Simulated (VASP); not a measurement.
# Tl6IBr: Br into a neighbouring Tl vacancy, part 2 of 4

Aim: the barrier for one hop in Tl6IBr: Br into a neighbouring Tl vacancy. The cell takes the structure of Tl3Br from the Materials Project database, with elements swapped. The cell is invented: it takes the structure of a Materials Project entry for Tl3Br (space group 139 there), with some of its atoms replaced by other elements, volume scaled by an estimate. It may not be a known or stable phase.

VASP 6.6.1, plane waves and PAW; the level of theory is named at each step.

So far. Step 2 (Relax the host): The run ended after 9 ionic steps, 0.011 eV below its first step, once forces and stress met EDIFFG = -0.02.

## Step 3: Relax the start

This step: PBE; plane waves and PAW (Tl, Br, I) (VASP 6.6.1).

System of this step: Tl10I2Br3. The cell holds 15 atoms: 10 Tl, 3 Br and 2 I. Cell: a = 6.856 Å, b = 6.856 Å, c = 11.725 Å, α = 90.0°, β = 90.0°, γ = 90.0°. It derives from Tl6IBr. It takes the structure of a Materials Project entry for Tl3Br (space group 139 there), with some of its atoms replaced by other elements, volume scaled by an estimate. Nearest the centre at fractional (0.125, 0.875, 0.623): Br11 at 1.86 Å, Tl4 at 3.07 Å, Tl5 at 3.07 Å, Br12 at 3.09 Å, Br13 at 3.09 Å, Tl10 at 3.90 Å, Tl1 at 3.91 Å, Tl6 at 4.49 Å.

A path needs two true minima; the start is relaxed with symmetry off.

INCAR reads:

```
SYSTEM = Tl10I2Br3
PREC = Normal
ENCUT = 280
EDIFF = 1E-05
NELM = 120
ISMEAR = 1
SIGMA = 0.15
LREAL = Auto
ALGO = Fast
GGA = PE
NBANDS = 47
LORBIT = 11
LWAVE = .FALSE.
LCHARG = .FALSE.
NCORE = 3
IBRION = 2
NSW = 60
ISIF = 2
EDIFFG = -0.05
POTIM = 0.4
MAXMIX = 40
ISYM = 0
```

POSCAR reads:

```
Tl10I2Br3
1.0
    4.8479958549      4.8479958549      0.0000000000
   -4.8479958549      4.8479958549      0.0000000000
    0.0000000000      0.0000000000     11.7252051798
Tl Br I
10 3 2
Direct
    0.7524075976      0.2509819191      0.7460550115
    0.2491794519      0.2545555177      0.2552700172
    0.7500910992      0.7523062547      0.2551304850
    0.2506653362      0.2494519173      0.7464239191
    0.7481448746      0.7511830541      0.7446690120
    0.2513171800      0.7488466902      0.2540097726
    0.7478566386      0.2510823364      0.2545225123
    0.5021007875      0.0032377642      0.0017171969
   -0.0094888194      0.5016958538     -0.0002981135
    0.4995698276      0.5013115387      0.5003706919
    0.0020747089     -0.0066622572      0.4993559089
    0.5055476009     -0.0028796819      0.5011310052
   -0.0044597430      0.4976607472      0.5002856491
   -0.0023068047     -0.0027565332     -0.0011653982
    0.4979026482      0.4981998583     -0.0001676217
```

KPOINTS reads:

```
Automatic mesh
0
Monkhorst-Pack
3 3 2
0 0 0
```

Potentials, in the order of the species: Tl, Br and I (PBE family, release 64).

Launch:

```sh
> mpirun -np 3 vasp_std
```

Log:

```text
[banner, memory and clock lines left out]
running    3 mpi-ranks, on    1 nodes
 distrk:  each k-point on    3 cores,    1 groups
 distr:  one band on    3 cores,    1 groups

 POSCAR found type information on POSCAR TlBrI
 POSCAR found :  3 types and      15 ions
 LDA part: xc-table for (Slater+PW92), standard interpolation
 POSCAR, INCAR and KPOINTS ok, starting setup
 FFT: planning ... GRIDC
 FFT: planning ... GRID_SOFT
 FFT: planning ... GRID
 WAVECAR not read
 entering main loop
       N       E                     dE             d eps       ncg     rms          rms(c)
DAV:   1     0.410474720546E+03    0.41047E+03   -0.12354E+04   846   0.622E+02
DAV:   2     0.327403792880E+02   -0.37773E+03   -0.35658E+03  1084   0.149E+02
DAV:   3    -0.346253739320E+02   -0.67366E+02   -0.65796E+02  1132   0.713E+01
DAV:   4    -0.366788280874E+02   -0.20535E+01   -0.20411E+01  1028   0.149E+01
DAV:   5    -0.367603833871E+02   -0.81555E-01   -0.81543E-01  1194   0.295E+00    0.630E+00
RMM:   6    -0.350328507556E+02    0.17275E+01   -0.17632E+00   846   0.289E+00    0.333E+00
RMM:   7    -0.347389960075E+02    0.29385E+00   -0.18849E+00   853   0.263E+00    0.232E+00
RMM:   8    -0.347030921396E+02    0.35904E-01   -0.26472E-01   847   0.129E+00    0.135E+00
RMM:   9    -0.347335130635E+02   -0.30421E-01   -0.28835E-01   851   0.145E+00    0.108E+00
RMM:  10    -0.346689035326E+02    0.64610E-01   -0.51845E-02   872   0.615E-01    0.633E-01
RMM:  11    -0.346612824281E+02    0.76211E-02   -0.28999E-02  1005   0.333E-01    0.455E-01
RMM:  12    -0.346603346928E+02    0.94774E-03   -0.47440E-03   903   0.171E-01    0.453E-01
RMM:  13    -0.346619898144E+02   -0.16551E-02   -0.22049E-02   946   0.274E-01    0.491E-01
RMM:  14    -0.346622502188E+02   -0.26040E-03   -0.25774E-03   978   0.123E-01    0.498E-01
RMM:  15    -0.346551666520E+02    0.70836E-02   -0.13101E-03   840   0.853E-02    0.150E-01
RMM:  16    -0.346556613433E+02   -0.49469E-03   -0.29607E-03   892   0.103E-01    0.163E-01
RMM:  17    -0.346546722637E+02    0.98908E-03   -0.33289E-04   827   0.506E-02    0.417E-02
RMM:  18    -0.346546324898E+02    0.39774E-04   -0.10450E-04   750   0.256E-02    0.131E-02
RMM:  19    -0.346546681721E+02   -0.35682E-04   -0.25974E-05   649   0.142E-02    0.297E-02
RMM:  20    -0.346546420398E+02    0.26132E-04   -0.94871E-06   553   0.884E-03    0.105E-02
RMM:  21    -0.346546388019E+02    0.32379E-05   -0.56939E-06   546   0.626E-03
   1 F= -.34654639E+02 E0= -.34654289E+02  d E =-.346546E+02
 curvature:   0.00 expect dE= 0.000E+00 dE for cont linesearch  0.000E+00
 trial: gam= 0.00000 g(F)=  0.523E-01 g(S)=  0.000E+00 ort = 0.000E+00 (trialstep = 0.100E+01)
 search vector abs. value=  0.523E-01
 bond charge predicted
       N       E                     dE             d eps       ncg     rms          rms(c)
DAV:   1    -0.347037118023E+02   -0.49070E-01   -0.29089E-01   958   0.163E+00    0.187E-01
RMM:   2    -0.347056690669E+02   -0.19573E-02   -0.23111E-02   847   0.488E-01    0.857E-02
RMM:   3    -0.347071278157E+02   -0.14587E-02   -0.61633E-03   877   0.253E-01    0.181E-01
RMM:   4    -0.347068634861E+02    0.26433E-03   -0.19217E-03  1085   0.124E-01    0.147E-01
RMM:   5    -0.347062869652E+02    0.57652E-03   -0.27977E-04   835   0.454E-02    0.503E-02
RMM:   6    -0.347062679516E+02    0.19014E-04   -0.24926E-04   832   0.361E-02    0.248E-02
RMM:   7    -0.347062470552E+02    0.20896E-04   -0.34295E-05   661   0.169E-02    0.934E-03
RMM:   8    -0.347062467268E+02    0.32838E-06   -0.20473E-05   603   0.111E-02
   2 F= -.34706247E+02 E0= -.34706555E+02  d E =-.516079E-01
[... from here on, the cycles between the ionic steps are left out ...]
   3 F= -.34851896E+02 E0= -.34854321E+02  d E =-.197257E+00
   4 F= -.35063805E+02 E0= -.35064103E+02  d E =-.409166E+00
   5 F= -.35113878E+02 E0= -.35116796E+02  d E =-.459239E+00
   6 F= -.35158979E+02 E0= -.35160899E+02  d E =-.504340E+00
   7 F= -.35230412E+02 E0= -.35232159E+02  d E =-.714332E-01
   8 F= -.35264734E+02 E0= -.35265039E+02  d E =-.105756E+00
   9 F= -.35293926E+02 E0= -.35293824E+02  d E =-.291914E-01
  10 F= -.35341456E+02 E0= -.35339323E+02  d E =-.767213E-01
  11 F= -.35359534E+02 E0= -.35357357E+02  d E =-.180787E-01
  12 F= -.35407974E+02 E0= -.35405988E+02  d E =-.665180E-01
  13 F= -.35456334E+02 E0= -.35457690E+02  d E =-.114879E+00
  14 F= -.35508589E+02 E0= -.35511762E+02  d E =-.522544E-01
  15 F= -.35613905E+02 E0= -.35620037E+02  d E =-.157571E+00
  16 F= -.35429293E+02 E0= -.35433075E+02  d E =0.270410E-01
  17 F= -.35626134E+02 E0= -.35632213E+02  d E =-.169800E+00
  18 F= -.35695051E+02 E0= -.35701132E+02  d E =-.689168E-01
  19 F= -.35709363E+02 E0= -.35715387E+02  d E =-.832285E-01
  20 F= -.35737349E+02 E0= -.35742776E+02  d E =-.279866E-01
  21 F= -.35754417E+02 E0= -.35758816E+02  d E =-.450545E-01
  22 F= -.35755254E+02 E0= -.35759345E+02  d E =-.458909E-01
  23 F= -.35772797E+02 E0= -.35776940E+02  d E =-.175431E-01
  24 F= -.35784496E+02 E0= -.35788782E+02  d E =-.292427E-01
 curvature: -13.19 expect dE=-0.235E-01 dE for cont linesearch -0.887E-04
 trial: gam= 0.39926 g(F)=  0.178E-02 g(S)=  0.000E+00 ort = 0.193E-03 (trialstep = 0.792E+01)
 search vector abs. value=  0.282E-02
 bond charge predicted
       N       E                     dE             d eps       ncg     rms          rms(c)
DAV:   1    -0.357770976560E+02    0.73960E-02   -0.24421E+00   874   0.480E+00    0.631E-01
RMM:   2    -0.358043877418E+02   -0.27290E-01   -0.23628E-01   850   0.167E+00    0.927E-01
RMM:   3    -0.357947478276E+02    0.96399E-02   -0.33361E-02   848   0.763E-01    0.383E-01
RMM:   4    -0.357956992484E+02   -0.95142E-03   -0.12995E-02   992   0.398E-01    0.250E-01
RMM:   5    -0.357948846311E+02    0.81462E-03   -0.27539E-03   875   0.169E-01    0.101E-01
RMM:   6    -0.357948782522E+02    0.63788E-05   -0.11382E-03   877   0.107E-01    0.878E-02
RMM:   7    -0.357949709311E+02   -0.92679E-04   -0.58135E-04  1010   0.699E-02    0.131E-01
RMM:   8    -0.357948852996E+02    0.85632E-04   -0.28376E-04   828   0.461E-02    0.531E-02
RMM:   9    -0.357949041628E+02   -0.18863E-04   -0.14050E-04   824   0.350E-02    0.407E-02
RMM:  10    -0.357949019041E+02    0.22587E-05   -0.27540E-05   625   0.181E-02
  25 F= -.35794902E+02 E0= -.35799399E+02  d E =-.104055E-01
 trial-energy change:   -0.010405  1 .order   -0.010434   -0.014729   -0.006140
 step:  13.5790(harm= 13.5790)  dis= 0.04766  next Energy=   -35.797126 (dE=-0.126E-01)
 reached required accuracy - stopping structural energy minimisation
```

It took 4.2 min on 3 MPI ranks of AMD EPYC 7R43, shared host; peak memory 0.37 GiB.

From OUTCAR (step 3):

```text
 Found      9 irreducible k-points:

   k-points           NKPTS =      9   k-points in BZ     NKDIM =      9   number of bands    NBANDS=     47

   dimension x,y,z NGX =    28 NGY =   28 NGZ =   48
   dimension x,y,z NGXF=    56 NGYF=   56 NGZF=   96

   ENCUT  =  280.0 eV  20.58 Ry    4.54 a.u.   9.35  9.35 16.00*2*pi/ulx,y,z

   NELECT =      65.0000    total number of electrons

 E-fermi :   3.1003

 k-point     1 :       0.0000    0.0000    0.2500
  band No.  band energies     occupation
    ...
     29       0.8302      2.00000
     30       0.9471      2.00000
     31       1.5603      2.00000
     32       2.4330      2.00000
     33       2.9850      1.96317
     34       3.4578     -0.00383
     35       3.6269     -0.00001
     36       3.7061     -0.00000
     37       3.9353     -0.00000
     38       4.6420     -0.00000
    ...

 k-point     2 :       0.3333    0.0000    0.2500
  band No.  band energies     occupation
    ...
     29       0.6666      2.00000
     30       1.0354      2.00000
     31       2.0445      2.00000
     32       2.4874      2.00000
     33       3.0355      1.66047
     34       3.2977     -0.06865
     35       3.7511     -0.00000
     36       4.0629     -0.00000
     37       4.2314     -0.00000
     38       4.5419     -0.00000
    ...

  Total        1.0828720      1.4863638     -1.1399992     -0.1308272     -0.0896592     -0.6372638
  in kB        3.1478409      4.3207663     -3.3139062     -0.3803064     -0.2606337     -1.8524859
  external PRESSURE =       1.3849003 kB  Pullay stress =       0.0000000 kB

  energy-cutoff  :      280.00
  volume of cell :      551.16
      direct lattice vectors                 reciprocal lattice vectors
     4.847995855  4.847995855  0.000000000     0.103135402  0.103135402  0.000000000
    -4.847995855  4.847995855  0.000000000    -0.103135402  0.103135402  0.000000000
     0.000000000  0.000000000 11.725205180     0.000000000  0.000000000  0.085286354

 POSITION                                       TOTAL-FORCE (eV/Angst)
 -----------------------------------------------------------------------------------
      1.80591      4.91114      8.88956         0.020531     -0.025967     -0.011477
     -0.02711      2.63928      3.16108        -0.001768      0.004577      0.015971
      0.05348      7.09186      3.29656         0.026344     -0.019110      0.007795
      0.18448      1.78416      8.30047        -0.043014     -0.003682     -0.014961
      0.14948      7.95817      8.35640        -0.038096      0.010510      0.011865
     -2.50589      4.90886      2.75369        -0.013286      0.019071     -0.011901
      2.56633      4.82068      3.08434         0.011910     -0.001399      0.020114
      2.40457      2.45445     11.63441         0.012727     -0.011983     -0.027093
      2.43217      7.24718     11.66508         0.012942      0.009814     -0.024100
     -0.22117      4.77078      6.13786         0.004075     -0.008065      0.004508
     -4.62649      4.90925      4.97558         0.004135      0.025351     -0.003908
     -2.23078      7.33904      6.32224        -0.011443     -0.005278      0.019130
      2.33905      6.97587      6.25259         0.025321      0.008088     -0.002969
     -4.83223      4.83357      0.00359         0.006067      0.007479      0.004219
      0.04728      4.86944      0.26001        -0.016445     -0.009406      0.012806
 -----------------------------------------------------------------------------------
    total drift:                               -0.008272     -0.008414     -0.012917

  FREE ENERGIE OF THE ION-ELECTRON SYSTEM (eV)
  ---------------------------------------------------
  free  energy   TOTEN  =       -35.7949019041 eV

  energy  without entropy=      -35.8083938601  energy(sigma->0) =      -35.79939922

 total charge
# of ion       s       p       d       tot
------------------------------------------
    1        1.679   0.503   0.042   2.224
    2        1.697   0.477   0.047   2.221
    3        1.698   0.457   0.047   2.203
    4        1.708   0.394   0.038   2.140
    5        1.705   0.409   0.044   2.158
    6        1.690   0.483   0.059   2.233
    7        1.693   0.457   0.050   2.199
    8        1.716   0.419   0.046   2.181
    9        1.716   0.421   0.047   2.183
   10        1.706   0.401   0.040   2.147
   11        1.622   3.207   0.011   4.840
   12        1.616   3.202   0.008   4.826
   13        1.616   3.201   0.008   4.824
   14        1.518   2.753   0.014   4.284
   15        1.517   2.758   0.014   4.289
--------------------------------------------------
tot         24.897  19.541   0.514  44.952

[... 1 part as in an earlier step ...]

[... 7 further parts left out ...]
```

This run has no spin polarisation. Its electron count is odd, so without a moment it is a metal by construction.

Step by step (22 of 25):

```
step  energy less that of the first step (eV)  largest force (eV/Å)
   1                                   0.0000                0.4751
   2                                  -0.0516                0.4656
   3                                  -0.1973                0.4354
   4                                  -0.4092                0.3048
   6                                  -0.5043                0.2894
   7                                  -0.5758                0.1727
   8                                  -0.6101                0.2022
   9                                  -0.6393                0.1719
  10                                  -0.6868                0.3507
  11                                  -0.7049                0.3410
  12                                  -0.7533                0.3040
  14                                  -0.8539                0.3699
  15                                  -0.9593                0.3582
  16                                  -0.7747                0.8186
  17                                  -0.9715                0.3602
  18                                  -1.0404                0.2149
  19                                  -1.0547                0.2157
  20                                  -1.0827                0.1653
  22                                  -1.1006                0.1105
  23                                  -1.1182                0.0917
  24                                  -1.1299                0.0844
  25                                  -1.1403                0.0457
```

The atoms that moved most (Å):

```
atom      dx      dy      dz  length
Br11   0.179   0.083  -0.879   0.901
 Tl4   0.179  -0.640  -0.452   0.804
 Tl5   0.164   0.689  -0.375   0.802
 Tl1  -0.625   0.047   0.142   0.643
Br12   0.152   0.054   0.446   0.475
Br13  -0.075  -0.263   0.387   0.474
 Tl3   0.064  -0.192   0.305   0.366
Tl10  -0.213  -0.081   0.271   0.354
```

The relaxed structure:

```cif
data_structure
_symmetry_space_group_name_H-M 'P 1'
_symmetry_Int_Tables_number 1
_cell_length_a 6.8561
_cell_length_b 6.8561
_cell_length_c 11.7252
_cell_angle_alpha 90.000
_cell_angle_beta 90.000
_cell_angle_gamma 90.000
_cell_volume 551.16
loop_
_atom_site_label
_atom_site_type_symbol
_atom_site_fract_x
_atom_site_fract_y
_atom_site_fract_z
_atom_site_occupancy
Tl1 Tl 0.69277 0.32026 0.75816 1
Tl2 Tl 0.26941 0.27500 0.26960 1
Tl3 Tl 0.73694 0.72591 0.28115 1
Tl4 Tl 0.20304 0.16498 0.70792 1
Tl5 Tl 0.83619 0.80535 0.71269 1
Tl6 Tl 0.24783 0.76472 0.23485 1
Tl7 Tl 0.76186 0.23250 0.26305 1
Tl8 Tl 0.50114 0.00514 0.99226 1
Tl9 Tl 0.99828 0.49660 0.99487 1
Tl10 Tl 0.46923 0.51485 0.52348 1
Br11 Br 0.02916 0.98347 0.42435 1
Br12 Br 0.52684 0.98699 0.53920 1
Br13 Br 0.96070 0.47822 0.53326 1
I14 I 0.00014 0.99689 0.00031 1
I15 I 0.50709 0.49734 0.02218 1
```

Numbers from this step:

| Property | Result |
| --- | --- |
| electronic cycles | 268 |
| electrons | 65 |
| free energy (TOTEN) | -35.79 eV |
| energy at zero smearing | -35.80 eV |
| Fermi energy | 3.100 eV |

The run ended after 25 ionic steps, 1.140 eV below its first step, once the forces on the free atoms met EDIFFG = -0.05.

Br moved by 0.90 Å, so this state is no longer the site that was set up, and the path will join the minima actually found.

(Part 2 of 4 ends here.)

[Lines on the potential files, build, host, timing and source positions are cut from VASP's logs without a mark.]

[Logs are printed without paths, hosts, clocks, repeated set-up lines and the standing remarks that a program may print on its own settings, such as how far it seeks lower states.]

[Hosts, paths, dates, database ids (printed as entryN), source tags and the programs' standing remarks are cut or masked in the printed files.]

[Runs that stopped without an error message from VASP are left out.]
